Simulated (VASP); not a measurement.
**GW on CsCaF3: a test of the settings**

How far does the GW correction to the gap of CsCaF3 depend on the settings? The starting structure is a computed structure from the Materials Project. Cell and atoms stay as given.

Main program and level: VASP 6.6.1; GW on LDA orbitals, with plane waves and PAW data sets made for GW.

## Step 1: Starting point

Symmetry: Pm-3m, No. 221, cubic system. The conventional cell has a = 4.521 Å, b = 4.521 Å, c = 4.521 Å, α = 90.00°, β = 90.00°, γ = 90.00°. Cs has 12 F at 3.20 Å nearest. Ca has 6 F at 2.26 Å nearest. Nearest to F lie 2 Ca at 2.26 Å and 4 Cs at 3.20 Å. Farther neighbours and most contacts between anions are not listed.

## Step 2: G0W0 (response cutoff 100 eV, 4×4×4 mesh)

It reads the orbitals and their derivatives (WAVECAR and WAVEDER) of a run with the empty bands, which follows a ground-state run; neither is shown.

The input, INCAR:

```
SYSTEM = CsCaF3
PREC = Accurate
ENCUT = 520
ISMEAR = 0
SIGMA = 0.01
LREAL = .FALSE.
GGA = CA
NBANDS = 216
ALGO = EVGW0
NELMGW = 1
ENCUTGW = 100
NOMEGA = 40
PRECFOCK = Fast
NBANDSGW = 32
LWAVE = .FALSE.
LCHARG = .FALSE.
```

The input, POSCAR:

```
CsCaF3
1.0
    4.5205310300      0.0000000000      0.0000000000
    0.0000000000      4.5205310300      0.0000000000
    0.0000000000      0.0000000000      4.5205310300
Cs Ca F
1 1 3
Direct
    0.0000000000      0.0000000000      0.0000000000
    0.5000000000      0.5000000000      0.5000000000
    0.5000000000      0.5000000000      0.0000000000
    0.5000000000      0.0000000000      0.5000000000
    0.0000000000      0.5000000000      0.5000000000
```

The input, KPOINTS:

```
Automatic mesh
0
Gamma
4 4 4
0 0 0
```

Potentials, in the order of the species: Cs_sv_GW, Ca_sv_GW and F_GW (LDA family, release 64).

Launch:

```
mpirun -np 8 vasp_std
```

The log of the run:

```text
[banner, memory and clock lines left out]
running    8 mpi-ranks, on    1 nodes
 distrk:  each k-point on    8 cores,    1 groups
 distr:  one band on    1 cores,    8 groups

 POSCAR found type information on POSCAR CsCaF
 POSCAR found :  3 types and       5 ions
|                                                                             |
|           W    W    AA    RRRRR   N    N  II  N    N   GGGG   !!!           |
|           W    W   A  A   R    R  NN   N  II  NN   N  G    G  !!!           |
|           W    W  A    A  R    R  N N  N  II  N N  N  G       !!!           |
|           W WW W  AAAAAA  RRRRR   N  N N  II  N  N N  G  GGG   !            |
|           WW  WW  A    A  R   R   N   NN  II  N   NN  G    G                |
|           W    W  A    A  R    R  N    N  II  N    N   GGGG   !!!           |
|                                                                             |
|     For optimal performance we recommend to set                             |
|       NCORE = 2 up to number-of-cores-per-socket                            |
|     NCORE specifies how many cores store one orbital (NPAR=cpu/NCORE).      |
|     This setting can greatly improve the performance of VASP for DFT.       |
|     The default, NCORE=1 might be grossly inefficient on modern             |
|     multi-core architectures or massively parallel machines. Do your        |
|     Unfortunately you need to use the default for GW and RPA                |
|     calculations (for HF NCORE is supported but not extensively tested      |
|     yet).                                                                   |
|                                                                             |

|                                                                             |
|           W    W    AA    RRRRR   N    N  II  N    N   GGGG   !!!           |
|           W    W   A  A   R    R  NN   N  II  NN   N  G    G  !!!           |
|           W    W  A    A  R    R  N N  N  II  N N  N  G       !!!           |
|           W WW W  AAAAAA  RRRRR   N  N N  II  N  N N  G  GGG   !            |
|           WW  WW  A    A  R   R   N   NN  II  N   NN  G    G                |
|           W    W  A    A  R    R  N    N  II  N    N   GGGG   !!!           |
|                                                                             |
|     The default for ENCUTGWSOFT is different in this version of VASP.       |
|     please manually set ENCUTGWSOFT =100 in the INCAR file.                 |
|                                                                             |

 LDA part: xc-table for (Slater(with rela. corr.)+CA(PZ))
 , standard interpolation
 found WAVECAR, reading the header
 POSCAR, INCAR and KPOINTS ok, starting setup
 FFT: planning ... GRIDC
 FFT: planning ... GRID_SOFT
 FFT: planning ... GRID
 reading WAVECAR
 the WAVECAR file was read successfully
 initial charge from wavefunction
 available memory per node:     83.46 GB, setting MAXMEM to     85463

 The Fermi energy was updated, please check that it is located mid-gap
 values below the HOMO (VB) or above the LUMO (CB) will cause erroneous energies
 E-fermi :   3.0301

 calculate exact exchange contribution
 the WAVEDER file was read successfully
energies w=
    0.000    0.000    1.470    0.000    2.931    0.000    4.376    0.000
    5.798    0.000    7.193    0.000    8.559    0.000    9.894    0.000
   11.200    0.000   12.480    0.000   13.737    0.000   14.976    0.000
   16.202    0.000   17.422    0.000   18.642    0.000   19.870    0.000
   21.114    0.000   22.383    0.000   23.686    0.000   25.035    0.000
   26.444    0.000   27.926    0.000   29.501    0.000   31.190    0.000
   33.019    0.000   35.022    0.000   37.241    0.000   39.730    0.000
   42.562    0.000   45.833    0.000   49.675    0.000   54.277    0.000
   59.914    0.000   67.003    0.000   76.214    0.000   88.679    0.000
  106.487    0.000  133.962    0.000  181.724    0.000  284.755    0.000
 responsefunction array rank=     232
 LDA part: xc-table for (Slater(with rela. corr.)+CA(PZ))
 , standard interpolation

 min. memory requirement per mpi rank    300.6 MB, per node   2404.9 MB

 allocating   5 responsefunctions rank=   232
 shmem allocating  40 responsefunctions rank=   232
 response function shared by NCSHMEM nodes    1
 Doing            5  frequencies on each core in blocks of           40
NQ=   1    0.0000    0.0000    0.0000,
|.........|.........|.........|.........|.........|.........|.........|.........
 performed        640000 updates of chi_q(r,r)
 total number of BLAS operations        210.99 Gflops
NQ=   2    0.2500    0.0000    0.0000,
|.........|.........|.........|.........|.........|.........|.........|.........
 performed       1722000 updates of chi_q(r,r)
 total number of BLAS operations        626.28 Gflops
NQ=   3    0.5000    0.0000    0.0000,
|.........|.........|.........|.........|.........|.........|.........|.........
 performed       2569000 updates of chi_q(r,r)
 total number of BLAS operations        942.56 Gflops
NQ=   4    0.2500    0.2500    0.0000,
|.........|.........|.........|.........|.........|.........|.........|.........
 performed       3844000 updates of chi_q(r,r)
 total number of BLAS operations       1371.52 Gflops
NQ=   5    0.5000    0.2500    0.0000,
|.........|.........|.........|.........|.........|.........|.........|.........
 performed       5119000 updates of chi_q(r,r)
 total number of BLAS operations       1804.67 Gflops
NQ=   6    0.5000    0.5000    0.0000,
|.........|.........|.........|.........|.........|.........|.........|.........
 performed       5952000 updates of chi_q(r,r)
 total number of BLAS operations       2151.31 Gflops
NQ=   7    0.2500    0.2500    0.2500,
|.........|.........|.........|.........|.........|.........|.........|.........
 performed       6951000 updates of chi_q(r,r)
 total number of BLAS operations       2487.32 Gflops
NQ=   8    0.5000    0.2500    0.2500,
|.........|.........|.........|.........|.........|.........|.........|.........
 performed       8143000 updates of chi_q(r,r)
 total number of BLAS operations       2900.22 Gflops
NQ=   9    0.5000    0.5000    0.2500,
|.........|.........|.........|.........|.........|.........|.........|.........
 performed       9197000 updates of chi_q(r,r)
 total number of BLAS operations       3279.45 Gflops
NQ=  10    0.5000    0.5000    0.5000,
|.........|.........|.........|.........|.........|.........|.........|.........
 performed       9837000 updates of chi_q(r,r)
 total number of BLAS operations       3500.96 Gflops
 resolving degeneracies of screened two electron integrals

 calculate QP shifts <psi_nk| G(iteration)W_0 |psi_nk>: iteration 1
 entering main loop
```

It took 4.9 min on 8 MPI ranks of AMD EPYC 7R43, shared host; peak memory 2.4 GiB; 39 min of CPU time.

Lines that name or quote the potential files are left out of all logs, and their timing lines are given in words.

OUTCAR, selected parts (step 2):

```text
ion  position               nearest neighbor table
   1  0.000  0.000  0.000-
   2  0.500  0.500  0.500-   3 2.26   4 2.26   5 2.26   3 2.26   4 2.26   5 2.26
   3  0.500  0.500  0.000-   2 2.26   2 2.26
   4  0.500  0.000  0.500-   2 2.26   2 2.26
   5  0.000  0.500  0.500-   2 2.26   2 2.26

  LATTYP: Found a simple cubic cell.
 ALAT       =     4.5205310300

 Subroutine GETGRP returns: Found 48 space group operations
 (whereof 48 operations were pure point group operations)

The static configuration has the point symmetry O_h .

 Found     10 irreducible k-points:

   k-points           NKPTS =     10   k-points in BZ     NKDIM =     64   number of bands    NBANDS=    216

   dimension x,y,z NGX =    36 NGY =   36 NGZ =   36
   dimension x,y,z NGXF=    72 NGYF=   72 NGZF=   72

   ENCUT  =  520.0 eV  38.22 Ry    6.18 a.u.   8.41  8.41  8.41*2*pi/ulx,y,z

   NELECT =      40.0000    total number of electrons

  energy-cutoff  :      520.00
  volume of cell :       92.38
      direct lattice vectors                 reciprocal lattice vectors
     4.520531030  0.000000000  0.000000000     0.221212949  0.000000000  0.000000000
     0.000000000  4.520531030  0.000000000     0.000000000  0.221212949  0.000000000
     0.000000000  0.000000000  4.520531030     0.000000000  0.000000000  0.221212949

 k-points in reciprocal lattice and weights: Automatic mesh
   0.00000000  0.00000000  0.00000000       0.016
   0.25000000  0.00000000  0.00000000       0.094
   0.50000000  0.00000000  0.00000000       0.047
   0.25000000  0.25000000  0.00000000       0.188
   0.50000000  0.25000000  0.00000000       0.188
   0.50000000  0.50000000  0.00000000       0.047
   0.25000000  0.25000000  0.25000000       0.125
   0.50000000  0.25000000  0.25000000       0.188
   0.50000000  0.50000000  0.25000000       0.094
   0.50000000  0.50000000  0.50000000       0.016

 E-fermi :   3.0301

 QP shifts <psi_nk| G(iteration)W_0 |psi_nk>: iteration 1
 for sc-GW calculations column KS-energies equals QP-energies in previous step
 and V_xc(KS)=  KS-energies - (<T + V_ion + V_H > + <T+V_H+V_ion>^1  + <V_x>^1)
 k-point   1 :       0.0000    0.0000    0.0000
  band No.  KS-energies  QP-energies   sigma(KS)   V_xc(KS)     V^pw_x(r,r')   Z            occupation Imag(sigma)
    ...
     17      -0.7815      -2.7660     -23.9605     -21.3756     -29.1280       0.7677       2.0000       0.2482
     18      -0.4069      -2.3079     -24.4035     -21.9572     -29.4149       0.7771       2.0000       0.2282
     19      -0.4069      -2.3079     -24.4035     -21.9572     -29.4149       0.7771       2.0000       0.2282
     20      -0.4069      -2.3079     -24.4035     -21.9572     -29.4149       0.7771       2.0000       0.2282
     21       6.4455       8.0255      -7.7567      -9.5746      -4.5663       0.8691       0.0000      -0.1138
     22       7.6093       9.2717      -6.9773      -8.8926      -3.8928       0.8680       0.0000      -0.1159
     23       7.6093       9.2717      -6.9773      -8.8926      -3.8928       0.8680       0.0000      -0.1159
     24       7.9943      10.7907      -9.2705     -12.5506      -5.6141       0.8525       0.0000      -0.1383
    ...

 k-point   2 :       0.2500    0.0000    0.0000
  band No.  KS-energies  QP-energies   sigma(KS)   V_xc(KS)     V^pw_x(r,r')   Z            occupation Imag(sigma)
    ...
     17      -0.8244      -2.7946     -23.7654     -21.2054     -28.8326       0.7696       2.0000       0.2442
     18      -0.7985      -2.7370     -23.4690     -20.9563     -28.4045       0.7715       2.0000       0.2385
     19      -0.5046      -2.4181     -24.3955     -21.9282     -29.4360       0.7755       2.0000       0.2306
     20      -0.5046      -2.4181     -24.3955     -21.9282     -29.4360       0.7755       2.0000       0.2306
     21       7.2701       8.9169      -8.3632     -10.2697      -5.2711       0.8638       0.0000      -0.1159
     22       8.0499       9.7643      -7.5376      -9.5236      -4.5169       0.8633       0.0000      -0.1175
     23       8.1869      11.1124      -9.5288     -12.9702      -5.7917       0.8501       0.0000      -0.1428
     24       8.4459      10.2345      -7.5279      -9.5979      -4.3211       0.8641       0.0000      -0.1240
    ...

 k-point   3 :       0.5000    0.0000    0.0000
  band No.  KS-energies  QP-energies   sigma(KS)   V_xc(KS)     V^pw_x(r,r')   Z            occupation Imag(sigma)
    ...
     17      -0.7777      -2.7173     -23.3860     -20.8769     -28.2791       0.7730       2.0000       0.2370
     18      -0.7777      -2.7173     -23.3860     -20.8769     -28.2791       0.7730       2.0000       0.2370
     19      -0.6400      -2.5719     -24.6639     -22.1611     -29.8112       0.7719       2.0000       0.2349
     20      -0.6400      -2.5719     -24.6639     -22.1611     -29.8112       0.7719       2.0000       0.2349
     21       8.1351       9.8543      -8.5262     -10.5290      -5.5437       0.8584       0.0000      -0.1192
     22       8.4334      11.5806      -9.9830     -13.7019      -6.1123       0.8463       0.0000      -0.1501
     23       8.6086      10.3240      -8.0372     -10.0370      -5.1244       0.8578       0.0000      -0.1200
     24       9.0818      12.3869     -11.2811     -15.2425      -7.4567       0.8343       0.0000      -0.1622
    ...

 k-point   4 :       0.2500    0.2500    0.0000
  band No.  KS-energies  QP-energies   sigma(KS)   V_xc(KS)     V^pw_x(r,r')   Z            occupation Imag(sigma)
    ...
     17      -0.8829      -2.8550     -23.6414     -21.0756     -28.7022       0.7686       2.0000       0.2458
     18      -0.6962      -2.6643     -23.9639     -21.4078     -29.0821       0.7699       2.0000       0.2438
     19      -0.6129      -2.5327     -24.3540     -21.8707     -29.4066       0.7731       2.0000       0.2326
     20      -0.4525      -2.3689     -24.0369     -21.5722     -28.9971       0.7776       2.0000       0.2306
     21       7.8881       9.7080      -9.0784     -11.2011      -6.0012       0.8573       0.0000      -0.1203
     22       8.3021      11.1448     -10.1568     -13.5137      -6.6093       0.8468       0.0000      -0.1401
     23       8.4668      10.3304      -7.6888      -9.8508      -4.5039       0.8620       0.0000      -0.1239
     24       8.7312      11.9337     -10.4840     -14.2947      -6.6312       0.8404       0.0000      -0.1550
    ...

[... 4 further parts left out ...]
```

G0W0 (response cutoff 100 eV, 4×4×4 mesh): the quasiparticle gap on this mesh is 10.333 eV, +3.503 eV from the LDA gap on the same points, with 216 bands.

## Step 3: G0W0 (response cutoff 160 eV, 4×4×4 mesh)

It reads the orbitals and their derivatives (WAVECAR and WAVEDER) of a run with the empty bands, which follows a ground-state run; neither is shown.

INCAR: that of step 2 with these lines changed.

```diff
@@ -7,6 +7,6 @@
 GGA = CA
-NBANDS = 216
+NBANDS = 432
 ALGO = EVGW0
 NELMGW = 1
-ENCUTGW = 100
+ENCUTGW = 160
 NOMEGA = 40
```

POSCAR is that of step 2.

KPOINTS is that of step 2.

Launch:

```
mpirun -np 8 vasp_std
```

The log of the run:

```text
[banner, memory and clock lines left out]
running    8 mpi-ranks, on    1 nodes
[...]
[... a notice as in an earlier step ...]

|                                                                             |
|           W    W    AA    RRRRR   N    N  II  N    N   GGGG   !!!           |
|           W    W   A  A   R    R  NN   N  II  NN   N  G    G  !!!           |
|           W    W  A    A  R    R  N N  N  II  N N  N  G       !!!           |
|           W WW W  AAAAAA  RRRRR   N  N N  II  N  N N  G  GGG   !            |
|           WW  WW  A    A  R   R   N   NN  II  N   NN  G    G                |
|           W    W  A    A  R    R  N    N  II  N    N   GGGG   !!!           |
|                                                                             |
|     The default for ENCUTGWSOFT is different in this version of VASP.       |
|     please manually set ENCUTGWSOFT =160 in the INCAR file.                 |
|                                                                             |

[...]
total number of BLAS operations      15241.77 Gflops
NQ=   6    0.5000    0.5000    0.0000,
|.........|.........|.........|.........|.........|.........|.........|.........
 performed      12215000 updates of chi_q(r,r)
 total number of BLAS operations      17759.85 Gflops
NQ=   7    0.2500    0.2500    0.2500,
|.........|.........|.........|.........|.........|.........|.........|.........
 performed      14265000 updates of chi_q(r,r)
 total number of BLAS operations      20806.41 Gflops
NQ=   8    0.5000    0.2500    0.2500,
|.........|.........|.........|.........|.........|.........|.........|.........
 performed      16702000 updates of chi_q(r,r)
 total number of BLAS operations      24278.50 Gflops
NQ=   9    0.5000    0.5000    0.2500,
|.........|.........|.........|.........|.........|.........|.........|.........
 performed      18862000 updates of chi_q(r,r)
 total number of BLAS operations      27327.60 Gflops
NQ=  10    0.5000    0.5000    0.5000,
|.........|.........|.........|.........|.........|.........|.........|.........
 performed      20193000 updates of chi_q(r,r)
 total number of BLAS operations      29315.07 Gflops
 resolving degeneracies of screened two electron integrals

 calculate QP shifts <psi_nk| G(iteration)W_0 |psi_nk>: iteration 1
 entering main loop
[key lines of the parts left out:]
E-fermi :   3.0301
```

Run time: 9.8 min. Hardware: 8 MPI ranks; peak memory 4 GiB; 78 min of CPU time.

From OUTCAR (step 3):

```text
 QP shifts <psi_nk| G(iteration)W_0 |psi_nk>: iteration 1
 for sc-GW calculations column KS-energies equals QP-energies in previous step
 and V_xc(KS)=  KS-energies - (<T + V_ion + V_H > + <T+V_H+V_ion>^1  + <V_x>^1)
 k-point   1 :       0.0000    0.0000    0.0000
  band No.  KS-energies  QP-energies   sigma(KS)   V_xc(KS)     V^pw_x(r,r')   Z            occupation Imag(sigma)
    ...
     17      -0.7815      -2.8357     -24.0658     -21.3756     -29.1280       0.7636       2.0000       0.2496
     18      -0.4069      -2.4016     -24.5376     -21.9572     -29.4149       0.7730       2.0000       0.2277
     19      -0.4069      -2.4016     -24.5376     -21.9572     -29.4149       0.7730       2.0000       0.2277
     20      -0.4069      -2.4016     -24.5376     -21.9572     -29.4149       0.7730       2.0000       0.2277
     21       6.4455       7.9949      -7.7904      -9.5746      -4.5663       0.8684       0.0000      -0.1136
     22       7.6093       9.1855      -7.0757      -8.8926      -3.8928       0.8675       0.0000      -0.1197
     23       7.6093       9.1855      -7.0757      -8.8926      -3.8928       0.8675       0.0000      -0.1197
     24       7.9943      10.6793      -9.4006     -12.5506      -5.6141       0.8524       0.0000      -0.1433
    ...

[... 1 part as in an earlier step ...]

[... 2 further parts left out ...]
[key lines of the parts left out:]
E-fermi :   3.0301
```

G0W0 (response cutoff 160 eV, 4×4×4 mesh): the quasiparticle gap on this mesh is 10.392 eV, +3.561 eV from the LDA gap on the same points, with 432 bands.

(Part 1 of 2 ends here.)

[Lines on the potential files, build, host, timing and source positions are cut from VASP's logs without a mark.]

[Logs are printed without paths, hosts, clocks, repeated set-up lines and the standing remarks that a program may print on its own settings, such as how far it seeks lower states.]

[Hosts, paths, dates, database ids (printed as entryN), source tags and the programs' standing remarks are cut or masked in the printed files.]
